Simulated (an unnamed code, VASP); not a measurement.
## SiOs: VASP beside the unnamed code

One calculation is typed for both programs; each brings its own data sets and cutoff. How far apart do they land?

Calculated with the unnamed code; plane waves, with VASP 6.6.1 beside it; relaxation of cell and atoms at PBEsol.

## (1) The starting structure

It takes space group P2_13 (No. 198, cubic). The conventional cell has a = 4.729 Å, b = 4.729 Å, c = 4.729 Å, α = 90.00°, β = 90.00°, γ = 90.00°. Os has 7 Si at 2.46 to 2.64 Å nearest. Nearest to Si lie 7 Os at 2.46 to 2.64 Å. Farther neighbours are not listed.

Coordinates:

```xyz
8
Lattice="4.7290 0.0000 0.0000 0.0000 4.7290 0.0000 0.0000 0.0000 4.7290" Properties=species:S:1:pos:R:3 pbc="T T T"
Os    4.0669    3.0266    1.7024
Os    3.0266    1.7024    4.0669
Os    1.7024    4.0669    3.0266
Os    0.6621    0.6621    0.6621
Si    0.7566    1.6079    3.1211
Si    1.6079    3.1211    0.7566
Si    3.1211    0.7566    1.6079
Si    3.9724    3.9724    3.9724
```

## (2) VASP: relaxation of cell and atoms, PBEsol

The relaxed volume is the usual yardstick between codes: its relative difference is about their pressure difference at one cell divided by the bulk modulus.

Lines of VASP's logs that name or quote its potential files are left out.

The input, INCAR:

```
SYSTEM = SiOs
PREC = Accurate
ENCUT = 350
EDIFF = 1E-06
NELM = 120
ISMEAR = 0
SIGMA = 0.1
LREAL = .FALSE.
ALGO = Normal
GGA = PS
NBANDS = 32
LORBIT = 11
LWAVE = .FALSE.
LCHARG = .FALSE.
KPAR = 3
IBRION = 2
NSW = 40
ISIF = 3
EDIFFG = -0.02
POTIM = 0.4
```

The input, POSCAR:

```
SiOs
1.0
    4.7290000000      0.0000000000      0.0000000000
    0.0000000000      4.7290000000      0.0000000000
    0.0000000000      0.0000000000      4.7290000000
Os Si
4 4
Direct
    0.8600000000      0.6400000000      0.3600000000
    0.6400000000      0.3600000000      0.8600000000
    0.3600000000      0.8600000000      0.6400000000
    0.1400000000      0.1400000000      0.1400000000
    0.1600000000      0.3400000000      0.6600000000
    0.3400000000      0.6600000000      0.1600000000
    0.6600000000      0.1600000000      0.3400000000
    0.8400000000      0.8400000000      0.8400000000
```

The input, KPOINTS:

```
Automatic mesh
0
Gamma
4 4 4
0 0 0
```

PAW data sets: Os and Si (PBE family, release 64).

The run is started by

```sh
$ mpirun -np 3 vasp_std
```

Numbers of over 12 decimals in the logs are rounded to 6 here.

Log:

```text
[banner, memory and clock lines left out]
running    3 mpi-ranks, on    1 nodes
 distrk:  each k-point on    1 cores,    3 groups
 distr:  one band on    1 cores,    1 groups

 POSCAR found type information on POSCAR OsSi
 POSCAR found :  2 types and       8 ions
|                                                                             |
|               ----> ADVICE to this user running VASP <----                  |
|                                                                             |
|     You enforced a specific xc type in the INCAR file but a different       |
|     [... a line on the potential file left out ...]
|     I HOPE YOU KNOW WHAT YOU ARE DOING!                                     |
|                                                                             |

 LDA part: xc-table for (Slater+PW92), standard interpolation
 POSCAR, INCAR and KPOINTS ok, starting setup
 FFT: planning ... GRIDC
 FFT: planning ... GRID_SOFT
 FFT: planning ... GRID
 WAVECAR not read
 entering main loop
       N       E                     dE             d eps       ncg     rms          rms(c)
DAV:   1     0.171389963446E+03    0.17139E+03   -0.16658E+04   704   0.100E+03
DAV:   2    -0.614257129647E+02   -0.23282E+03   -0.21482E+03   800   0.340E+02
DAV:   3    -0.780031094417E+02   -0.16577E+02   -0.15850E+02   952   0.663E+01
DAV:   4    -0.784476812194E+02   -0.44457E+00   -0.44260E+00   904   0.126E+01
DAV:   5    -0.784606751678E+02   -0.12994E-01   -0.12983E-01   936   0.176E+00    0.409E+01
DAV:   6    -0.755575063403E+02    0.29032E+01   -0.10891E+01  1112   0.172E+01    0.143E+01
DAV:   7    -0.751383710182E+02    0.41914E+00   -0.72959E-01   840   0.499E+00    0.831E+00
DAV:   8    -0.750542197652E+02    0.84151E-01   -0.17437E-01   864   0.195E+00    0.874E-01
DAV:   9    -0.750507547831E+02    0.34650E-02   -0.28579E-02   880   0.914E-01    0.549E-01
DAV:  10    -0.750503282488E+02    0.42653E-03   -0.22728E-03   912   0.311E-01    0.659E-02
DAV:  11    -0.750502883767E+02    0.39872E-04   -0.13304E-04   856   0.705E-02    0.379E-02
DAV:  12    -0.750502851399E+02    0.32367E-05   -0.12192E-05   936   0.202E-02    0.110E-02
DAV:  13    -0.750502838583E+02    0.12817E-05   -0.13362E-06   536   0.781E-03    0.445E-03
DAV:  14    -0.750502836762E+02    0.18210E-06   -0.15844E-07   512   0.382E-03
   1 F= -.75050284E+02 E0= -.75050038E+02  d E =-.750503E+02
[... from here on, the cycles between the ionic steps are left out ...]
   2 F= -.75094421E+02 E0= -.75094369E+02  d E =-.441371E-01
   3 F= -.75095684E+02 E0= -.75095619E+02  d E =-.454000E-01
   4 F= -.75135562E+02 E0= -.75135528E+02  d E =-.398786E-01
   5 F= -.75205818E+02 E0= -.75205805E+02  d E =-.110134E+00
   6 F= -.75210850E+02 E0= -.75210838E+02  d E =-.115166E+00
   7 F= -.75216261E+02 E0= -.75216250E+02  d E =-.541159E-02
   8 F= -.75217563E+02 E0= -.75217552E+02  d E =-.671384E-02
   9 F= -.75219428E+02 E0= -.75219418E+02  d E =-.186451E-02
  10 F= -.75219819E+02 E0= -.75219811E+02  d E =-.225568E-02
  11 F= -.75219820E+02 E0= -.75219812E+02  d E =-.225690E-02
  12 F= -.75219883E+02 E0= -.75219875E+02  d E =-.625947E-04
  13 F= -.75219920E+02 E0= -.75219912E+02  d E =-.994702E-04
 curvature:  -0.94 expect dE=-0.242E-03 dE for cont linesearch -0.331E-06
 trial: gam= 2.15548 g(F)=  0.686E-04 g(S)=  0.189E-03 ort =-0.676E-05 (trialstep = 0.135E+00)
 search vector abs. value=  0.831E-03
 bond charge predicted
       N       E                     dE             d eps       ncg     rms          rms(c)
DAV:   1    -0.752199485492E+02   -0.28575E-04   -0.22737E-03   704   0.214E-01    0.104E-02
DAV:   2    -0.752199499766E+02   -0.14274E-05   -0.19032E-05   968   0.247E-02    0.547E-03
DAV:   3    -0.752199499926E+02   -0.16027E-07   -0.46107E-07   504   0.396E-03
  14 F= -.75219950E+02 E0= -.75219942E+02  d E =-.302324E-04
 ZBRENT: can't locate minimum, use default step
 trial-energy change:   -0.000030  1 .order   -0.000030   -0.000033   -0.000027
 step:   0.5414(harm=  0.7301)  dis= 0.00081  next Energy=   -75.220008 (dE=-0.886E-04)
 reached required accuracy - stopping structural energy minimisation
```

OUTCAR, selected parts (step 2):

```text
ion  position               nearest neighbor table
   1  0.860  0.640  0.360-   5 2.46   6 2.46   7 2.46   8 2.46   7 2.64   8 2.64   6 2.64   4 2.90
                             4 2.90   3 2.90   2 2.90   3 2.90   2 2.90
   2  0.640  0.360  0.860-   6 2.46   5 2.46   7 2.46   8 2.46   5 2.64   7 2.64   8 2.64   3 2.90
                             3 2.90   1 2.90   4 2.90   1 2.90   4 2.90
   3  0.360  0.860  0.640-   7 2.46   6 2.46   5 2.46   8 2.46   6 2.64   5 2.64   8 2.64   2 2.90
                             2 2.90   1 2.90   4 2.90   1 2.90   4 2.90
   4  0.140  0.140  0.140-   8 2.46   6 2.46   7 2.46   5 2.46   6 2.64   5 2.64   7 2.64   1 2.90
                             1 2.90   3 2.90   3 2.90   2 2.90   2 2.90
   5  0.160  0.340  0.660-   1 2.46   2 2.46   3 2.46   4 2.46   3 2.64   4 2.64   2 2.64   8 2.93
                             6 2.93   6 2.93   8 2.93   7 2.93   7 2.93
   6  0.340  0.660  0.160-   2 2.46   1 2.46   3 2.46   4 2.46   1 2.64   3 2.64   4 2.64   8 2.93
                             5 2.93   5 2.93   7 2.93   7 2.93   8 2.93
   7  0.660  0.160  0.340-   3 2.46   2 2.46   1 2.46   4 2.46   2 2.64   1 2.64   4 2.64   8 2.93
                             8 2.93   5 2.93   6 2.93   6 2.93   5 2.93
   8  0.840  0.840  0.840-   4 2.46   2 2.46   3 2.46   1 2.46   2 2.64   1 2.64   3 2.64   5 2.93
                             6 2.93   7 2.93   7 2.93   5 2.93   6 2.93

  LATTYP: Found a simple cubic cell.
 ALAT       =     4.7290000000

 Subroutine GETGRP returns: Found 12 space group operations
 (whereof  3 operations were pure point group operations)

The static configuration has the point symmetry C_3 .
 The point group associated with its full space group is T   .

 Found     11 irreducible k-points:

   k-points           NKPTS =     11   k-points in BZ     NKDIM =     11   number of bands    NBANDS=     32

   dimension x,y,z NGX =    30 NGY =   30 NGZ =   30
   dimension x,y,z NGXF=    60 NGYF=   60 NGZF=   60

   ENCUT  =  350.0 eV  25.72 Ry    5.07 a.u.   7.21  7.21  7.21*2*pi/ulx,y,z

   NELECT =      48.0000    total number of electrons

 k-points in reciprocal lattice and weights: Automatic mesh
   0.00000000  0.00000000  0.00000000       0.016
   0.25000000  0.00000000  0.00000000       0.094
   0.50000000  0.00000000  0.00000000       0.047
   0.25000000  0.25000000  0.00000000       0.188
   0.50000000  0.25000000  0.00000000       0.094
  -0.25000000  0.50000000  0.00000000       0.094
   0.50000000  0.50000000  0.00000000       0.047
   0.25000000  0.25000000  0.25000000       0.125
   0.50000000  0.25000000  0.25000000       0.188
   0.50000000  0.50000000  0.25000000       0.094
   0.50000000  0.50000000  0.50000000       0.016

 average (electrostatic) potential at core
       1 -41.5823       2 -41.5823       3 -41.5823       4 -41.5823       5 -79.2179
       6 -79.2179       7 -79.2179       8 -79.2179

 E-fermi :  10.6094

 k-point     1 :       0.0000    0.0000    0.0000
  band No.  band energies     occupation
    ...
     20       9.7525      2.00000
     21       9.7525      2.00000
     22       9.7525      2.00000
     23      10.2288      2.00000
     24      10.2288      2.00000
     25      11.7557      0.00000
     26      11.7557      0.00000
     27      11.7557      0.00000
     28      13.7629      0.00000
     29      13.7629      0.00000
    ...

 k-point     2 :       0.2500    0.0000    0.0000
  band No.  band energies     occupation
    ...
     20       8.8448      2.00000
     21       9.3466      2.00000
     22       9.9125      2.00000
     23      10.1590      2.00000
     24      10.3540      1.99970
     25      11.0366      0.00000
     26      11.4089      0.00000
     27      12.2999      0.00000
     28      13.4347      0.00000
     29      13.5734      0.00000
    ...

 k-point     3 :       0.5000    0.0000    0.0000
  band No.  band energies     occupation
    ...
     20       7.9789      2.00000
     21       9.4523      2.00000
     22       9.4523      2.00000
     23      10.2009      2.00000
     24      10.2009      2.00000
     25      10.8934      0.00006
     26      10.8934      0.00006
     27      12.7258      0.00000
     28      12.7258      0.00000
     29      13.5200      0.00000
    ...

  Total       -0.0937157     -0.0937157     -0.0937157      0.0000000      0.0000000      0.0000000
  in kB       -1.4048476     -1.4048476     -1.4048476      0.0000000      0.0000000      0.0000000
  external PRESSURE =      -1.4048476 kB  Pullay stress =       0.0000000 kB

  energy-cutoff  :      350.00
  volume of cell :      106.88
      direct lattice vectors                 reciprocal lattice vectors
     4.745674286  0.000000000 -0.000000000     0.210718212 -0.000000000  0.000000000
     0.000000000  4.745674286  0.000000000    -0.000000000  0.210718212  0.000000000
    -0.000000000 -0.000000000  4.745674286     0.000000000 -0.000000000  0.210718212

 POSITION                                       TOTAL-FORCE (eV/Angst)
 -----------------------------------------------------------------------------------
      4.14505      2.97346      1.77221         0.010368     -0.010368      0.010368
      2.97346      1.77221      4.14505        -0.010368      0.010368      0.010368
      1.77221      4.14505      2.97346         0.010368      0.010368     -0.010368
      0.60062      0.60062      0.60062        -0.010368     -0.010368     -0.010368
      0.77440      1.59844      3.14724        -0.001546      0.001546     -0.001546
      1.59844      3.14724      0.77440         0.001546     -0.001546     -0.001546
      3.14724      0.77440      1.59844        -0.001546     -0.001546      0.001546
      3.97128      3.97128      3.97128         0.001546      0.001546      0.001546
 -----------------------------------------------------------------------------------
    total drift:                               -0.000000     -0.000000      0.000000

  FREE ENERGIE OF THE ION-ELECTRON SYSTEM (eV)
  ---------------------------------------------------
  free  energy   TOTEN  =       -75.2199499926 eV

  energy  without entropy=      -75.2199339142  energy(sigma->0) =      -75.21994195

 reached required accuracy - stopping structural energy minimisation

 total charge
# of ion       s       p       d       tot
------------------------------------------
    1        0.575   0.728   6.311   7.615
    2        0.575   0.728   6.311   7.615
    3        0.575   0.728   6.311   7.615
    4        0.575   0.728   6.311   7.615
    5        0.726   0.890   0.000   1.615
    6        0.726   0.890   0.000   1.615
    7        0.726   0.890   0.000   1.615
    8        0.726   0.890   0.000   1.615
--------------------------------------------------
tot          5.205   6.472  25.244  36.921

[... 3 further parts left out ...]
```

The run keeps the 12 symmetry operations of its start, so it cannot find a distortion of lower symmetry.

(Part 1 of 2 ends here.)

[Lines on the potential files, build, host, timing and source positions are cut from VASP's logs without a mark.]

[Logs are printed without paths, hosts, clocks, repeated set-up lines and the standing remarks that a program may print on its own settings, such as how far it seeks lower states.]

[Hosts, paths, dates, database ids (printed as entryN), source tags and the programs' standing remarks are cut or masked in the printed files.]
